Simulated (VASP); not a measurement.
# Lattice of Ni3Sn4 across functionals

Aim: relax Ni3Sn4 at several levels and hold each cell against experiment. The levels: LDA, PBEsol, r2SCAN, r2SCAN + rVV10 and optB86b-vdW. The start is a cell from a database of measured crystal structures.

Program: VASP 6.6.1. Level of theory: LDA, spin-polarised from a ferromagnetic start; plane waves and PAW (Ni, Sn_d), in the first sound run; inputs show where later runs differ. Results are calculated unless marked as measured.

### 1. The structure

Before any relaxation, the start is as follows. The structure is monoclinic, space group C2/m (No. 12). The conventional cell has a = 12.214 Å, b = 4.060 Å, c = 5.219 Å, α = 90.00°, β = 105.00°, γ = 90.00°. Ni has 6 Sn at 2.54 to 2.61 Å and 2 Ni at 2.75 Å nearest. Nearest to Ni lie 3 Ni at 2.65 to 2.75 Å and 7 Sn at 2.65 to 2.77 Å. Nearest to Sn lie 5 Ni at 2.54 to 2.68 Å. Sn has 5 Ni at 2.61 to 2.77 Å nearest. Farther neighbours are not listed.

As a file:

```cif
data_structure
_symmetry_space_group_name_H-M 'C2/m'
_symmetry_Int_Tables_number 12
_cell_length_a 12.2140
_cell_length_b 4.0600
_cell_length_c 5.2190
_cell_angle_alpha 90.000
_cell_angle_beta 105.000
_cell_angle_gamma 90.000
_cell_volume 249.99
loop_
_atom_site_label
_atom_site_type_symbol
_atom_site_symmetry_multiplicity
_atom_site_Wyckoff_symbol
_atom_site_fract_x
_atom_site_fract_y
_atom_site_fract_z
_atom_site_occupancy
Ni1 Ni 2 a 0.00000 0.00000 0.00000 1
Ni2 Ni 4 i 0.21470 0.00000 0.33690 1
Sn1 Sn 4 i 0.17180 0.00000 0.81230 1
Sn2 Sn 4 i 0.42860 0.00000 0.68640 1
```

### 2. Relaxation with LDA

Properties are meant for the cell that this level of theory prefers, so cell and atoms are relaxed first (ISIF = 3) until forces and stress are small; EDIFFG sets the threshold. LDA, the lowest rung, knows the local density alone.

INCAR reads:

```
SYSTEM = Ni3Sn4
PREC = Accurate
ENCUT = 520
EDIFF = 1E-06
NELM = 100
ISMEAR = -1
SIGMA = 0.05
LREAL = .FALSE.
ALGO = Normal
GGA = CA
NBANDS = 58
ISPIN = 2
MAGMOM = 1 1 1 0 0 0 0
LASPH = .TRUE.
LMAXMIX = 4
LORBIT = 11
LWAVE = .FALSE.
LCHARG = .FALSE.
KPAR = 8
IBRION = 2
NSW = 60
ISIF = 3
EDIFFG = -0.01
```

POSCAR reads:

```
Ni3Sn4
1.0
    6.1070000000     -2.0300000000      0.0000000000
    6.1070000000      2.0300000000      0.0000000000
   -1.3507765964      0.0000000000      5.0411668874
Ni Sn
3 4
Direct
    0.0000000000      0.0000000000      0.0000000000
    0.2147000000      0.2147000000      0.3369000000
    0.7853000000      0.7853000000      0.6631000000
    0.1718000000      0.1718000000      0.8123000000
    0.8282000000      0.8282000000      0.1877000000
    0.4286000000      0.4286000000      0.6864000000
    0.5714000000      0.5714000000      0.3136000000
```

KPOINTS reads:

```
Automatic mesh
0
Gamma
5 5 4
0 0 0
```

The projector-augmented-wave data sets are Ni and Sn_d (PBE family, release 64).

Launch:

```console
> mpirun -np 8 vasp_std
```

What it wrote:

```text
[banner, memory and clock lines left out]
running    8 mpi-ranks, on    1 nodes
 distrk:  each k-point on    1 cores,    8 groups
 distr:  one band on    1 cores,    1 groups

 POSCAR found type information on POSCAR NiSn
 POSCAR found :  2 types and       7 ions
|                                                                             |
|           W    W    AA    RRRRR   N    N  II  N    N   GGGG   !!!           |
|           W    W   A  A   R    R  NN   N  II  NN   N  G    G  !!!           |
|           W    W  A    A  R    R  N N  N  II  N N  N  G       !!!           |
|           W WW W  AAAAAA  RRRRR   N  N N  II  N  N N  G  GGG   !            |
|           WW  WW  A    A  R   R   N   NN  II  N   NN  G    G                |
|           W    W  A    A  R    R  N    N  II  N    N   GGGG   !!!           |
|                                                                             |
|     For optimal performance we recommend to set                             |
|       NCORE = 2 up to number-of-cores-per-socket                            |
|     NCORE specifies how many cores store one orbital (NPAR=cpu/NCORE).      |
|     This setting can greatly improve the performance of VASP for DFT.       |
|     The default, NCORE=1 might be grossly inefficient on modern             |
|     multi-core architectures or massively parallel machines. Do your        |
|     Unfortunately you need to use the default for GW and RPA                |
|     calculations (for HF NCORE is supported but not extensively tested      |
|     yet).                                                                   |
|                                                                             |

|                                                                             |
|               ----> ADVICE to this user running VASP <----                  |
|                                                                             |
|     You enforced a specific xc type in the INCAR file but a different       |
|     [... a line on the potential file left out ...]
|     I HOPE YOU KNOW WHAT YOU ARE DOING!                                     |
|                                                                             |

 LDA part: xc-table for (Slater(with rela. corr.)+CA(PZ))
 , standard interpolation
 POSCAR, INCAR and KPOINTS ok, starting setup
 FFT: planning ... GRIDC
 FFT: planning ... GRID_SOFT
 FFT: planning ... GRID
 WAVECAR not read
 entering main loop
       N       E                     dE             d eps       ncg     rms          rms(c)
DAV:   1     0.909687352113E+03    0.90969E+03   -0.37949E+04  8058   0.242E+03
DAV:   2     0.120570533449E+03   -0.78912E+03   -0.75899E+03  7656   0.621E+02
DAV:   3    -0.333331497992E+02   -0.15390E+03   -0.14912E+03  7850   0.229E+02
DAV:   4    -0.426531032181E+02   -0.93200E+01   -0.92356E+01  8760   0.619E+01
DAV:   5    -0.429225127959E+02   -0.26941E+00   -0.26923E+00 10124   0.101E+01    0.195E+01
DAV:   6    -0.501806669231E+02   -0.72582E+01   -0.53892E+01  8886   0.750E+01    0.278E+01
DAV:   7    -0.399900511562E+02    0.10191E+02   -0.20355E+01  8776   0.526E+01    0.417E+00
DAV:   8    -0.399412669369E+02    0.48784E-01   -0.30403E+00  9900   0.130E+01    0.390E+00
DAV:   9    -0.398525650764E+02    0.88702E-01   -0.82352E-01  8598   0.929E+00    0.182E+00
DAV:  10    -0.398360092457E+02    0.16556E-01   -0.16710E-01  8702   0.635E+00    0.903E-01
DAV:  11    -0.398312548060E+02    0.47544E-02   -0.25757E-02  8564   0.194E+00    0.392E-01
DAV:  12    -0.398301234487E+02    0.11314E-02   -0.54957E-03  9782   0.562E-01    0.247E-01
DAV:  13    -0.398297885143E+02    0.33493E-03   -0.83691E-04 10510   0.229E-01    0.102E-01
DAV:  14    -0.398297892404E+02   -0.72611E-06   -0.86213E-05  8862   0.844E-02    0.431E-02
DAV:  15    -0.398297866339E+02    0.26066E-05   -0.14487E-05  8408   0.341E-02    0.172E-02
DAV:  16    -0.398297864724E+02    0.16148E-06   -0.20595E-06  5414   0.112E-02
   1 F= -.39829786E+02 E0= -.39812593E+02  d E =-.398298E+02  mag=    -0.0001
 curvature:   0.00 expect dE= 0.000E+00 dE for cont linesearch  0.000E+00
 trial: gam= 0.00000 g(F)=  0.320E-02 g(S)=  0.346E+00 ort = 0.000E+00 (trialstep = 0.100E+01)
 search vector abs. value=  0.349E+00
 bond charge predicted
       N       E                     dE             d eps       ncg     rms          rms(c)
DAV:   1    -0.503893079784E+02   -0.10560E+02   -0.13203E+02  8538   0.116E+02    0.277E+01
DAV:   2    -0.585265540048E+02   -0.81372E+01   -0.91646E+01  8876   0.114E+02    0.360E+01
DAV:   3    -0.403440179958E+02    0.18183E+02   -0.36920E+01  8738   0.750E+01    0.606E+00
DAV:   4    -0.402020929883E+02    0.14193E+00   -0.68519E+00  9552   0.210E+01    0.610E+00
DAV:   5    -0.399737486579E+02    0.22834E+00   -0.19350E+00  9056   0.171E+01    0.405E+00
DAV:   6    -0.399006982893E+02    0.73050E-01   -0.44033E-01  9484   0.102E+01    0.260E+00
DAV:   7    -0.398660700758E+02    0.34628E-01   -0.92258E-02  8814   0.261E+00    0.116E+00
DAV:   8    -0.398569066858E+02    0.91634E-02   -0.21212E-02 11628   0.121E+00    0.355E-01
DAV:   9    -0.398567103160E+02    0.19637E-03   -0.40848E-03  9078   0.361E-01    0.236E-01
DAV:  10    -0.398565736961E+02    0.13662E-03   -0.28094E-04 10164   0.167E-01    0.738E-02
DAV:  11    -0.398565783307E+02   -0.46346E-05   -0.85881E-05  8380   0.779E-02    0.284E-02
DAV:  12    -0.398565772142E+02    0.11164E-05   -0.49828E-06  7592   0.227E-02    0.157E-02
DAV:  13    -0.398565764354E+02    0.77888E-06   -0.21500E-06  5278   0.163E-02
   2 F= -.39856576E+02 E0= -.39840238E+02  d E =-.267900E-01  mag=     0.0000
[... from here on, the cycles between the ionic steps are left out ...]
   3 F= -.39930967E+02 E0= -.39914164E+02  d E =-.101181E+00  mag=    -0.0000
   4 F= -.39930922E+02 E0= -.39914109E+02  d E =-.101135E+00  mag=     0.0000
   5 F= -.39931812E+02 E0= -.39915068E+02  d E =-.889883E-03  mag=     0.0000
   6 F= -.39932359E+02 E0= -.39915712E+02  d E =-.143730E-02  mag=     0.0000
   7 F= -.39932629E+02 E0= -.39916075E+02  d E =-.270032E-03  mag=     0.0000
   8 F= -.39932633E+02 E0= -.39916074E+02  d E =-.273550E-03  mag=     0.0000
   9 F= -.39932829E+02 E0= -.39916328E+02  d E =-.195907E-03  mag=    -0.0000
  10 F= -.39932823E+02 E0= -.39916334E+02  d E =-.189867E-03  mag=    -0.0000
  11 F= -.39932829E+02 E0= -.39916332E+02  d E =-.196141E-03  mag=    -0.0000
 curvature:  -0.16 expect dE=-0.146E-04 dE for cont linesearch -0.112E-07
 trial: gam= 0.15362 g(F)=  0.549E-04 g(S)=  0.386E-04 ort = 0.608E-05 (trialstep = 0.121E+01)
 search vector abs. value=  0.107E-03
 bond charge predicted
       N       E                     dE             d eps       ncg     rms          rms(c)
DAV:   1    -0.399333774991E+02   -0.54862E-03   -0.33079E-02 10260   0.103E+00    0.179E-01
DAV:   2    -0.399337721734E+02   -0.39467E-03   -0.50674E-03  9016   0.814E-01    0.254E-01
DAV:   3    -0.399329647340E+02    0.80744E-03   -0.25007E-03  8948   0.623E-01    0.782E-02
DAV:   4    -0.399330032678E+02   -0.38534E-04   -0.72810E-04  9212   0.423E-01    0.106E-01
DAV:   5    -0.399328813108E+02    0.12196E-03   -0.24465E-04  9688   0.277E-01    0.165E-02
DAV:   6    -0.399328814544E+02   -0.14362E-06   -0.42739E-05  9248   0.478E-02    0.636E-03
DAV:   7    -0.399328813220E+02    0.13240E-06   -0.43084E-06  6692   0.231E-02
  12 F= -.39932881E+02 E0= -.39916380E+02  d E =-.525217E-04  mag=     0.0000
 trial-energy change:   -0.000053  1 .order   -0.000061   -0.000115   -0.000008
 step:   1.4533(harm=  1.3086)  dis= 0.00132  next Energy=   -39.932882 (dE=-0.533E-04)
 reached required accuracy - stopping structural energy minimisation
```

It took 14 min on 8 MPI ranks of Intel Xeon Platinum 8259CL at 2.50GHz (Skylake/Cascade Lake), shared host; peak memory 4.2 GiB.

Lines that name or quote the potential files are left out of all logs, and their timing lines are given in words.

Parts of OUTCAR (step 2):

```text
ion  position               nearest neighbor table
   1  0.000  0.000  0.000-   4 2.54   5 2.54   7 2.61   7 2.61   6 2.61   6 2.61   2 2.75   3 2.75

  LATTYP: Found a base centered monoclinic cell.
 ALAT       =    12.2140000000
 B/A-ratio  =     0.3324054364
 C/A-ratio  =     0.4272965449
 COS(beta)  =    -0.2588190451

 Subroutine GETGRP returns: Found  4 space group operations
 (whereof  4 operations were pure point group operations)

The static configuration has the point symmetry C_2h.

 Found     33 irreducible k-points:

   k-points           NKPTS =     33   k-points in BZ     NKDIM =     33   number of bands    NBANDS=     58

   dimension x,y,z NGX =    48 NGY =   48 NGZ =   40
   dimension x,y,z NGXF=    96 NGYF=   96 NGZF=   80

   ENCUT  =  520.0 eV  38.22 Ry    6.18 a.u.  11.97 11.97  9.70*2*pi/ulx,y,z

   NELECT =      86.0000    total number of electrons

 k-points in reciprocal lattice and weights: Automatic mesh
   0.00000000  0.00000000  0.00000000       0.010
   0.20000000  0.00000000  0.00000000       0.040
   0.40000000  0.00000000 -0.00000000       0.040
   0.20000000  0.20000000  0.00000000       0.020
   0.40000000  0.20000000  0.00000000       0.040
  -0.40000000  0.20000000  0.00000000       0.040
  -0.20000000  0.20000000  0.00000000       0.020
   0.40000000  0.40000000 -0.00000000       0.020
  -0.40000000  0.40000000  0.00000000       0.020
[...]
0.40000000  0.40000000  0.50000000       0.020
  -0.40000000  0.40000000  0.50000000       0.020

 average (electrostatic) potential at core
       1 -80.6935       2 -80.6503       3 -80.6503       4 -96.3853       5 -96.3853
       6 -96.3209       7 -96.3209

 E-fermi :  10.0520

 spin component 1
 k-point     1 :       0.0000    0.0000    0.0000
  band No.  band energies     occupation
    ...
     39       8.5621      1.00000
     40       8.7280      1.00000
     41       9.2175      1.00000
     42       9.7311      0.99837
     43       9.8343      0.98730
     44      10.6203      0.00001
     45      10.9939      0.00000
     46      12.0396      0.00000
     47      14.4611      0.00000
     48      14.4902      0.00000
    ...

 k-point     2 :       0.2000    0.0000    0.0000
  band No.  band energies     occupation
    ...
     40       8.6287      1.00000
     41       8.9901      1.00000
     42       9.1778      1.00000
     43       9.3194      1.00000
     44       9.9096      0.94516
     45      11.8600      0.00000
     46      12.2589      0.00000
     47      13.2093      0.00000
     48      14.0877      0.00000
     49      14.6103      0.00000
    ...

 k-point     3 :       0.4000    0.0000   -0.0000
  band No.  band energies     occupation
    ...
     40       8.6523      1.00000
     41       8.6974      1.00000
     42       8.8813      1.00000
     43       9.1388      1.00000
     44       9.6226      0.99981
     45      10.6916      0.00000
     46      11.2541      0.00000
     47      12.0628      0.00000
     48      13.0522      0.00000
     49      13.3230      0.00000
    ...

 k-point     4 :       0.2000    0.2000    0.0000
  band No.  band energies     occupation
    ...
     38       8.4517      1.00000
     39       8.6688      1.00000
     40       8.8347      1.00000
     41       9.2399      1.00000
     42       9.2438      1.00000
     43      10.1167      0.21500
     44      10.6365      0.00001
     45      11.5457      0.00000
     46      12.4778      0.00000
     47      13.2950      0.00000
    ...

 k-point     5 :       0.4000    0.2000    0.0000
  band No.  band energies     occupation
    ...
     39       8.7228      1.00000
     40       8.7830      1.00000
     41       8.8722      1.00000
     42       9.2826      1.00000
     43       9.7004      0.99912
     44      10.6447      0.00001
     45      11.2489      0.00000
     46      12.2696      0.00000
     47      12.4620      0.00000
     48      13.1363      0.00000
    ...

 k-point     6 :      -0.4000    0.2000    0.0000
  band No.  band energies     occupation
    ...
     40       8.5971      1.00000
     41       8.7582      1.00000
     42       8.9349      1.00000
     43       9.2129      1.00000
     44       9.7332      0.99830
     45      10.6938      0.00000
     46      11.1365      0.00000
     47      11.8965      0.00000
     48      12.5306      0.00000
     49      13.0660      0.00000
    ...

  Total       -0.0356712     -0.0384205     -0.0245421      0.0000000      0.0000000      0.0153362
  in kB       -0.4793249     -0.5162680     -0.3297806      0.0000000      0.0000000      0.2060776
  external PRESSURE =      -0.4417912 kB  Pullay stress =       0.0000000 kB

  energy-cutoff  :      520.00
  volume of cell :      119.23
      direct lattice vectors                 reciprocal lattice vectors
     5.998390682 -2.000487056 -0.023822122     0.083445408 -0.249939133  0.022590747
     5.998390682  2.000487056 -0.023822122     0.083445408  0.249939133  0.022590747
    -1.346458150  0.000000000  4.973529630     0.000799371  0.000000000  0.201280860

 POSITION                                       TOTAL-FORCE (eV/Angst)
 -----------------------------------------------------------------------------------
      0.00000     -0.00000      0.00000         0.000000      0.000000      0.000000
      2.13291      0.00000      1.66105         0.006868      0.000000     -0.001121
      8.51741      0.00000      3.26484        -0.006868      0.000000      0.001121
      0.96253      0.00000      4.02810        -0.000884      0.000000      0.002442
      9.68780      0.00000      0.89779         0.000884      0.000000     -0.002442
      4.20931      0.00000      3.39239        -0.007158      0.000000      0.003618
      6.44102      0.00000      1.53349         0.007158      0.000000     -0.003618
 -----------------------------------------------------------------------------------
    total drift:                               -0.000000     -0.000000      0.000000

  FREE ENERGIE OF THE ION-ELECTRON SYSTEM (eV)
  ---------------------------------------------------
  free  energy   TOTEN  =       -39.9328813220 eV

  energy  without entropy=      -39.8998782706  energy(sigma->0) =      -39.91637980

 reached required accuracy - stopping structural energy minimisation

 total charge
# of ion       s       p       d       tot
------------------------------------------
    1        0.468   0.511   8.495   9.475
    2        0.442   0.493   8.499   9.433
    3        0.442   0.493   8.499   9.433
    4        1.159   1.194  10.054  12.407
    5        1.159   1.194  10.054  12.407
    6        1.155   1.198  10.054  12.406
    7        1.155   1.198  10.054  12.406
--------------------------------------------------
tot          5.980   6.280  65.707  77.967

 magnetization (x)
# of ion       s       p       d       tot
------------------------------------------
    1       -0.000  -0.000  -0.000  -0.000
    2        0.000   0.000   0.000   0.000
    3        0.000   0.000   0.000   0.000
    4        0.000  -0.000   0.000   0.000
    5        0.000  -0.000   0.000   0.000
    6       -0.000  -0.000  -0.000  -0.000
    7       -0.000  -0.000  -0.000  -0.000
--------------------------------------------------
tot         -0.000  -0.000   0.000   0.000

[... 1 further part left out ...]
```

The moments of the start collapse, so the state is non-magnetic; other starts or orders were not tried. The k-mesh is coarse for a metal. The PAW data sets were made with PBE, though LDA sets exist; this is a small mismatch. The run keeps the 4 symmetry operations of its start, so it cannot find a distortion of lower symmetry.

The steps of the relaxation:

```csv
step,energy less that of the first step (eV),largest force (eV/Å),pressure (GPa),volume (Å³)
1,0.0000,0.1739,-5.24,124.99
2,-0.0268,0.1167,5.45,114.72
3,-0.1012,0.0368,0.01,119.25
4,-0.1011,0.0396,-0.09,119.36
5,-0.1020,0.0355,-0.12,119.34
6,-0.1026,0.0403,-0.12,119.30
7,-0.1028,0.0280,0.12,119.03
8,-0.1028,0.0293,0.12,119.05
9,-0.1030,0.0177,0.06,119.16
10,-0.1030,0.0235,-0.07,119.19
11,-0.1030,0.0190,0.02,119.17
12,-0.1031,0.0080,-0.04,119.23
```

```csv
cell as run,before,after,change
a (Å),6.436,6.323,-1.7 %
b (Å),6.436,6.323,-1.7 %
c (Å),5.219,5.153,-1.3 %
α (°),104.22,104.57,+0.3 %
β (°),104.22,104.57,+0.3 %
γ (°),36.77,36.89,+0.3 %
volume (Å³/atom),17.86,17.03,-4.6 %
```

The atoms that moved most (Å, as changes of fractional coordinates times the final cell):

```csv
atom,dx,dy,dz,length
Ni2,0.011,0.000,-0.004,0.012
Ni3,-0.011,0.000,0.004,0.012
Sn6,-0.008,0.000,-0.001,0.008
Sn7,0.008,0.000,0.001,0.008
Sn4,-0.005,0.000,-0.004,0.006
Sn5,0.005,0.000,0.004,0.006
```

Final coordinates:

```
Ni Sn
1.0
     5.99839   -2.00049   -0.02382
     5.99839    2.00049   -0.02382
    -1.34646    0.00000    4.97353
Ni Sn
3 4
Direct
  0.00000 0.00000 0.00000
  0.21551 0.21551 0.33604
  0.78449 0.78449 0.66396
  0.17132 0.17132 0.81155
  0.82868 0.82868 0.18845
  0.42788 0.42788 0.68619
  0.57212 0.57212 0.31381
```

Numbers from this step:

```
electrons                       : 86
bands                           : 58
irreducible k-points            : 33
symmetry operations             : 4
free energy (TOTEN)             : -39.93 eV
energy at zero smearing         : -39.92 eV
Fermi energy                    : 10.05 eV
pressure                        : -0.04418 GPa
metallic                        : yes
SCF cycles over all ionic steps : 103
```

The spin moment in the PAW sphere vanishes on all atoms.

It ends with a largest force of 0.008 eV/Å and a pressure of -0.04 GPa. The volume lies -4.6 % from that of the database's start, which holds the thermal and zero-point expansion of its experiment. LDA is known to overbind. The conventional cell has a = 11.997, b = 4.001 and c = 5.153 Å.

(Continued in part 2 of 3.)

[Lines on the potential files, build, host, timing and source positions are cut from VASP's logs without a mark.]

[Logs are printed without paths, hosts, clocks, repeated set-up lines and the standing remarks that a program may print on its own settings, such as how far it seeks lower states.]

[Hosts, paths, dates, database ids (printed as entryN), source tags and the programs' standing remarks are cut or masked in the printed files.]

[A measured line is paired with the nearest computed mode of its activity, which favours agreement.]

[In band tables of VASP the shares of atoms and orbitals are scaled to a sum of 1 inside the atoms' spheres.]
